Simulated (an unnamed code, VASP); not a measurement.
# HgBr (Kuzminite) in two plane-wave programs

One calculation is typed for both programs; each brings its own data sets and cutoff. How far apart do they land?

Calculated with the unnamed code; plane waves, with VASP 6.6.1 beside it; zone-centre phonons at PBEsol with D3(BJ).

The database entry behind the starting cell is an old determination (1926), so it need not match the best structure at ambient conditions.

## (1) Starting point

The structure is tetragonal, space group I4/mmm (No. 139). The conventional cell has a = 4.454 Å, b = 4.454 Å, c = 11.182 Å, α = 90.00°, β = 90.00°, γ = 90.00°. Hg has 1 Hg at 2.58 Å and 5 Br at 2.59 to 3.18 Å nearest. Nearest to Br lie 5 Hg at 2.59 to 3.18 Å. Farther neighbours and most contacts between anions are not listed.

## (2) the unnamed code: zone-centre phonons, PBEsol with D3(BJ)

The unnamed code runs on its default PAW (the set named soft_2) files.

Second derivatives magnify differences that forces hide, and they need a tight electronic threshold.

Input file input.yaml:

```yaml
crystal:
  lattice:
    - [-2.2270254781, 2.2270254781, 5.5911919538]
    - [2.2270254781, -2.2270254781, 5.5911919538]
    - [2.2270254781, 2.2270254781, -5.5911919538]
  atoms:
    - { symbol: Hg, position: [0.8844463056, 0.8844463056, 0.0] }
    - { symbol: Hg, position: [0.1155536944, 0.1155536944, 0.0] }
    - { symbol: Br, position: [0.6526672306, 0.6526672306, 0.0] }
    - { symbol: Br, position: [0.3473327694, 0.3473327694, 0.0] }
hamiltonian:
  xc: pbesol
  pseudopotentials: { kind: paw }
  dispersion: d3bj
kpoints:
  mp_grid: { grid: [6, 6, 6] }
scf:
  occupations: { method: gaussian, width: 0.03 }
phonons:
  method: dfpt
  qpoints: [[0, 0, 0]]
```

On the command line:

```bash
$ dft run input.yaml --threads 4 --pin off --max-ram 9216MiB --backend cpu --events-out ev --progress --plain --runs-dir out
```

Numbers of over 12 decimals in the logs are rounded to 6 here.

Log:

```text
zone centre: on kpoints.mp_grid the ground state, and the responses unless they are solved on pairs of k-points, stand on 46 of the mesh's 216 k-points, reduced under 4 symmetry operations, with k and −k counted as one. Each operation leaves every solved displacement unchanged or reverses it
Engine: dft, x86_64-unknown-linux-gnu
Pseudopotentials: kind: paw
Pseudopotential: Hg, paw, valence charge 20, recommended cutoff 420 eV (normal), Hg.paw
Pseudopotential: Br, paw, valence charge 7, recommended cutoff 420 eV (normal), Br.paw
Functional definition: PBEsol
  exchange = pbesol_x
  correlation = pbesol_c
Crystal: 4 atoms, lattice volume = 110.921 Å³
Basis set: ecut = 420 eV, 2155 PW (Γ), exchange–correlation on 90×90×90 points (8 copies of the dense FFT grid, shifted against one another)
Bands: 33, of which v1, the nominal top of the filled ones, is band 27 counted from 1 (26 counted from 0)
Symmetry: 16 space group operations
k-points: 46 of 216 (irreducible under 4 space group operations, time reversal used)
Non-local potential: Hg, projectors of the file, l = 0: 3, l = 1: 2, l = 2: 2, l = 3: 1
Non-local potential: Br, projectors of the file, l = 0: 2, l = 1: 2, l = 2: 2
PAW form: soft (Blöchl's): semilocal exchange-correlation on the pseudo side does not see the compensation charge
PAW frozen core: Hg, regenerated for the run's functional, and the local potential with it (the file was generated under x = pbe(κ = 0.804, μ = 0.219515), c = pbe(β = 0.066725))
PAW frozen core: Br, regenerated for the run's functional, and the local potential with it (the file was generated under x = pbe(κ = 0.804, μ = 0.219515), c = pbe(β = 0.066725))
PAW one-centre angular grid: Hg, 590 points (default); XC on 64 Gauss nodes
PAW one-centre angular grid: Br, 110 points (default); XC on 64 Gauss nodes
Initial density: superposition of atomic densities (neutral atoms: chi_scale 0, normalization atom), corrected by the library's trained network
Initial wavefunctions: pseudopotential atomic-orbital guess
Functional: x = pbesol(κ = 0.804, μ = 0.123457), c = pbesol(β = 0.046)
SCF iter   1: F=—  HF=-32811.687317 eV  |F-HF|=—  |Δ(HF+E_count)|=         —  Δρ=2.68e-3  dr2=1.11e-2  ethr=1.77e-3  ⟨swp⟩=7.1  Hψ=6757  notcnv=0  defer=2
preconditioner: auto → Resta (q_TF=auto, 2.420 Å⁻¹)  ε∞=5.1  [insulator: Δε(μ)=1.402 eV  Ē_g=10.781 eV  σ=0.030 eV  W_gap=1.00  n_scr=32 (ndim 8)  ℏωp=21.7 eV  f_vac=0.052  D(μ)=0.00/eV (n_scr^D=0)  ε∞_Penn≈5.1]
SCF iter   2: F=—  HF=-32811.686342 eV  |F-HF|=—  |Δ(HF+E_count)|=   9.76e-4  Δρ=1.36e-3  dr2=3.08e-3  ethr=2.06e-5  ⟨swp⟩=2.5  Hψ=3008  notcnv=0  defer=37
SCF iter   3: F=—  HF=-32811.685735 eV  |F-HF|=—  |Δ(HF+E_count)|=   6.06e-4  Δρ=3.10e-4  dr2=1.16e-4  ethr=5.71e-6  ⟨swp⟩=2.0  Hψ=2322  notcnv=0  defer=37
SCF iter   4: F=—  HF=-32811.685759 eV  |F-HF|=—  |Δ(HF+E_count)|=   2.33e-5  Δρ=1.28e-4  dr2=2.46e-5  ethr=2.14e-7  ⟨swp⟩=2.2  Hψ=2111  notcnv=0  defer=37
SCF iter   5: F=—  HF=-32811.685782 eV  |F-HF|=—  |Δ(HF+E_count)|=   2.30e-5  Δρ=2.98e-5  dr2=1.49e-6  ethr=4.55e-8  ⟨swp⟩=2.0  Hψ=2152  notcnv=0  defer=37
SCF iter   6: F=—  HF=-32811.685864 eV  |F-HF|=—  |Δ(HF+E_count)|=   8.25e-5  Δρ=9.05e-6  dr2=1.11e-7  ethr=2.75e-9  ⟨swp⟩=2.0  Hψ=2321  notcnv=0  defer=37
SCF iter   7: F=—  HF=-32811.685864 eV  |F-HF|=—  |Δ(HF+E_count)|=   1.94e-7  Δρ=1.72e-6  dr2=3.08e-9  ethr=2.05e-10  ⟨swp⟩=2.0  Hψ=2245  notcnv=0  defer=37
SCF iter   8: F=—  HF=-32811.685864 eV  |F-HF|=—  |Δ(HF+E_count)|=   5.08e-9  Δρ=4.17e-7  dr2=3.23e-10  ethr=5.71e-12  ⟨swp⟩=2.0  Hψ=2299  notcnv=0  defer=37
SCF iter   9: F=—  HF=-32811.685864 eV  |F-HF|=—  |Δ(HF+E_count)|=  2.76e-10  Δρ=1.12e-7  dr2=2.51e-11  ethr=1.00e-12  ⟨swp⟩=2.0  Hψ=2228  notcnv=0  defer=37
SCF iter  10: F=-32811.685864 eV  HF=-32811.685864 eV  |F-HF|=1.46e-11  |Δ(HF+E_count)|=  1.46e-11  Δρ=3.10e-8  dr2=1.52e-12  ethr=1.00e-12  ⟨swp⟩=10.6  Hψ=8131  notcnv=0
SCF 1 converged in 10 iterations: F = -32811.685864 eV  dr2 = 1.52e-12
  greatest PAW one-centre occupation: 1.000 electrons in one spin orbital (limit 2), on the Hg atom at site 1 (counted from 0), in its partial waves of l = 0
DFPT response loops at Γ: preconditioner auto → Resta (q_TF=auto, 2.420 Å⁻¹)  ε∞=6.5 (no band partly filled); β = 1.00, the filter's whole step (`scf.mixing.beta` (0.50) is not read by the response loops at its default; to damp them type it under 1.00, their step now; it binds the ground state too); Broyden in place of MSR1
SCF converged after 10 iterations
Free energy (F): -32811.685864 eV
Harris-Foulkes:  -32811.685864 eV  (|F-HF|=1.46e-11)
Internal energy: -32811.685864 eV  (E = F + TS)
E sigma→0 (E₀):  -32811.685864 eV
Fermi energy:    7.991774 eV
--- Per-component energies (eV) ---
  E_band       = -1013.695295
  E_kinetic    = 1474.226094
  E_local      = -7243.248892  (includes V_loc(G=0)·N_el)
  E_nonlocal   = 295.259737
  E_hartree    = 3050.732437
  E_xc         = -959.311256
  E_vxc        = -728.985042  (∫ρ·V_xc dr)
  E_paw        = -24008.193770  (= ΣΔE_a)
  E_vpaw       = -912.413937  (= ΣTr[D̂ρ^β])
  E_aug_tail   = 0.001842  (compensation charges beyond the density's cutoff)
  E_ewald      = -5420.844697
  E_disp       = -1.149203  (pairwise vdW)
  E_core_change = 0.841843  (= ΣΔE_core)
  E_smearing   = -0.000000  (= −TS)
  E_closure    = -0.000000  (closes the sum)
  Σ components = -32811.685864   (vs F -32811.685864, Δ=0.00e0)
--- Band table (eV; the first three rows and the last of 46) ---
  k-point 0: bands = [... 23 lower, 5.1150, 5.1150, 5.5434, 5.5434, 9.8981, 13.2504, 13.2504, 13.8660, ... 2 higher]
  k-point 1: bands = [... 23 lower, 4.9361, 5.4177, 6.1063, 6.6613, 10.1429, 11.4331, 12.4591, 14.1725, ... 2 higher]
  k-point 2: bands = [... 23 lower, 4.5670, 5.0828, 5.8786, 6.3866, 10.2210, 12.0533, 12.3424, 13.3933, ... 2 higher]
  k-point 45: bands = [... 23 lower, 4.5660, 5.8517, 5.8517, 6.3174, 9.2665, 12.0040, 13.4176, 14.7102, ... 2 higher]
--- Phonons (Γ-DFPT): 4 representative perturbations + reference, on 46 of 216 k-points (Σ response iterations 12) ---
  k mesh reduced under 4 symmetry operations, with k and −k counted as one. Each operation leaves every solved displacement unchanged or reverses it
  ASR residual: 6.227e-5 → 0.000e0 eV/Å²; symmetrization residual: 4.813e-6 eV/Å²
  pairwise dispersion correction: d3bj (s6 = 1.0, s8 = 2.9491, a1 = 0.4466, a2_bohr = 6.1742), with the weights of each atom's references fixed at the reference crystal's, and the forces and stress that the weights' published response gives there kept as a pressure on the atom's counted neighbours (hamiltonian.dispersion)
  ASR residual per site (eV/Å²): 6.23e-5 6.23e-5 1.11e-5 1.11e-5
  Γ frequencies (cm⁻¹): 0.00 0.00 0.00 34.17 34.17 58.11 58.11 97.61 97.61 124.09 145.34 202.73
  non-analytic LO–TO correction: not included (Born effective charges unavailable; polar crystals: no LO–TO splitting at Γ)
--- Phonons (arbitrary-q DFPT): 1 explicit q-point ---
  q = [0, 0, 0] (of the zone-centre solve; hermiticity 6.67e-7, symmetrization 1.94e-13): -0.00 -0.00 -0.00 34.17 34.17 58.11 58.11 97.61 97.61 124.09 145.34 202.73
  sum rule: each row above includes the acoustic sum rule's correction from the zone centre's row sums; it moved no ω² by more than (0.29 cm⁻¹)²
```

Elapsed: 20 s, on 4 threads of Intel Xeon Platinum 8488C (Sapphire Rapids), shared host; peak memory 0.95 GiB; 72 s of CPU time.

(Continued in part 2 of 2.)

[Lines on the potential files, build, host, timing and source positions are cut from VASP's logs without a mark.]

[Logs are printed without paths, hosts, clocks, repeated set-up lines and the standing remarks that a program may print on its own settings, such as how far it seeks lower states.]

[Hosts, paths, dates, database ids (printed as entryN), source tags and the programs' standing remarks are cut or masked in the printed files.]
